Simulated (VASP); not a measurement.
# KAuF3 (Pm-3m) in VASP: notebook, part 2 of 2

VASP 6.6.1.

## (4) Single point, PBEsol

This run uses another cell than the first one, of 17.13 Å³/atom, 1.056 times its volume.

INCAR

```
SYSTEM = KAuF3
PREC = Accurate
ENCUT = 520
EDIFF = 1E-7
ISMEAR = -1
SIGMA = 0.1
LREAL = .False.
LASPH = .True.
NELM = 60
ALGO = Normal
ISIF = 2
LWAVE = .False.
LCHARG = .False.
GGA = PS
NBANDS = 28
```

KPOINTS

```
regular mesh
0
Gamma
  5 5 5
  0 0 0
```

POSCAR

```
KAuF3
1.0
    4.4083785341      0.0000000000      0.0000000000
    0.0000000000      4.4083785341      0.0000000000
    0.0000000000      0.0000000000      4.4083785341
K Au F
1 1 3
Direct
    0.5000000000      0.5000000000      0.5000000000
    0.0000000000      0.0000000000      0.0000000000
    0.5000000000      0.0000000000      0.0000000000
    0.0000000000      0.0000000000      0.5000000000
    0.0000000000      0.5000000000      0.0000000000
```

Started as:

```console
cat potpaw_PBE.64/K_sv/POTCAR potpaw_PBE.64/Au/POTCAR potpaw_PBE.64/F/POTCAR > POTCAR
mpirun -np 1 vasp_std > vasp.out
```

Wall time 11 s (1 thread of Intel Xeon 6975P-C (Granite Rapids), shared host); peak memory 0.21 GiB.

It converged, with:

| Quantity | Value |
| --- | --- |
| Free energy | -18.9210 eV |
| Pressure | -0.6 GPa |
| Band gap on the k mesh | none (metal or under the smearing width) |

Levels at points of the mesh, in eV from the Fermi level:
```
           k point  band 18  band 19  band 20  band 21  band 22  band 23  band 24  band 25
(0.00, 0.00, 0.00)    -2.93    -2.93    -2.24    -2.24     0.76     6.59     6.63     6.63
```

Caveat: the PAW data sets were made with another functional, which shifts forces and pressure a little; an odd number of electrons without spin polarisation forces a metal; a magnetic or distorted state may lie lower. Spin-orbit coupling is left out, which matters for the levels of Au.

## (5) Single point, PBEsol

This run uses another cell than the first one, of 17.59 Å³/atom, 1.083 times its volume.

INCAR

```
  PREC = Accurate
  ENCUT = 520
  EDIFF = 1E-7
  ISMEAR = -1
  SIGMA = 0.1
  LREAL = F
  LASPH = T
  NELM = 60
  ALGO = Normal
  ISIF = 2
  LWAVE = F
  LCHARG = F
  GGA = PS
  NBANDS = 28
```

KPOINTS

```
regular mesh
0
Gamma
  5 5 5
```

Changes to POSCAR since step 4:

```diff
@@ -2,5 +2,5 @@
 1.0
-    4.4083785341      0.0000000000      0.0000000000
-    0.0000000000      4.4083785341      0.0000000000
-    0.0000000000      0.0000000000      4.4083785341
+    4.4467141847      0.0000000000      0.0000000000
+    0.0000000000      4.4467141847      0.0000000000
+    0.0000000000      0.0000000000      4.4467141847
 K Au F
```

Started as:

```console
cat potpaw_PBE.64/K_sv/POTCAR potpaw_PBE.64/Au/POTCAR potpaw_PBE.64/F/POTCAR > POTCAR
mpirun -np 1 vasp_std > vasp.out
```

It took 12 s on 1 thread of Intel Xeon 6975P-C (Granite Rapids), shared host; peak memory 0.21 GiB.

It converged, with:

- Free energy: -18.9048 eV
- Pressure: -2.2 GPa
- Band gap on the k mesh: none (metal or under the smearing width)

Levels at points of the mesh, in eV from the Fermi level:
```tsv
k point	band 19	band 20	band 21	band 22	band 23	band 24
(0.00, 0.00, 0.00)	-2.82	-2.18	-2.18	0.79	6.58	6.77
```

Caveat: the PAW data sets were made with another functional, which shifts forces and pressure a little; an odd number of electrons without spin polarisation forces a metal; a magnetic or distorted state may lie lower.

## (6) Single point, PBEsol

This run uses another cell than the first one, of 18.04 Å³/atom, 1.111 times its volume.

INCAR

```
SYSTEM = KAuF3
  ALGO = Normal
  EDIFF = 1E-6
  ENCUT = 520
  GGA = PS
  ISIF = 2
  ISMEAR = -1
  LASPH = .True.
  LCHARG = .True.
  LELF = .True.
  LREAL = .False.
  LVHAR = .True.
  LWAVE = .False.
  NBANDS = 28
  NELM = 100
  PREC = Accurate
  SIGMA = 0.1
```

KPOINTS

```
k-points
0
Gamma
  5 5 5
  0 0 0
```

Changes to POSCAR since step 5:

```diff
@@ -2,5 +2,5 @@
 1.0
-    4.4467141847      0.0000000000      0.0000000000
-    0.0000000000      4.4467141847      0.0000000000
-    0.0000000000      0.0000000000      4.4467141847
+    4.4844000000      0.0000000000      0.0000000000
+    0.0000000000      4.4844000000      0.0000000000
+    0.0000000000      0.0000000000      4.4844000000
 K Au F
```

Potentials or basis: VASP PAW PBE potentials, release 64 (K_sv, Au, F).

Started as:

```console
cat potpaw_PBE.64/K_sv/POTCAR potpaw_PBE.64/Au/POTCAR potpaw_PBE.64/F/POTCAR > POTCAR
mpirun -np 1 vasp_std > vasp.out
```

It took 11 s on 1 thread of Intel Xeon 6975P-C (Granite Rapids), shared host; peak memory 0.21 GiB.

Results (log left out):

```
Free energy            : -18.8672 eV
Pressure               : -3.6 GPa
Band gap on the k mesh : none (metal or under the smearing width)
```

Levels at points of the mesh, in eV from the Fermi level:
```tsv
k point	band 18	band 19	band 20	band 21	band 22	band 23	band 24	band 25
(0.00, 0.00, 0.00)	-2.71	-2.71	-2.13	-2.13	0.81	6.58	6.90	6.90
```

Caveat: the PAW data sets were made with another functional, which shifts forces and pressure a little; an odd number of electrons without spin polarisation forces a metal; a magnetic or distorted state may lie lower. Spin-orbit coupling is left out, which matters for the levels of Au.

## (7) Summary

| cell | gap on the mesh (eV) | pressure (GPa) |
| --- | --- | --- |
| Pm-3m, 16.23 Å³/atom | none | 3.6 |
| Pm-3m, 16.68 Å³/atom | none | 1.3 |
| Pm-3m, 17.13 Å³/atom | none | -0.6 |
| Pm-3m, 17.59 Å³/atom | none | -2.2 |
| Pm-3m, 18.04 Å³/atom | none | -3.6 |

Alike in all rows: task single point; level PBEsol; potentials or basis VASP PAW PBE potentials, release 64 (K_sv, Au, F); no spin polarisation; k mesh 5 × 5 × 5; cutoff (eV) 520; smearing fermi-dirac 0.1 eV.

Every run on the cell as given and a fine mesh finds a metal.

Caveats: the PAW data sets were made with another functional, which shifts forces and pressure a little; an odd number of electrons without spin polarisation forces a metal; a magnetic or distorted state may lie lower.

Absolute energies hang on the potentials; compare differences alone.
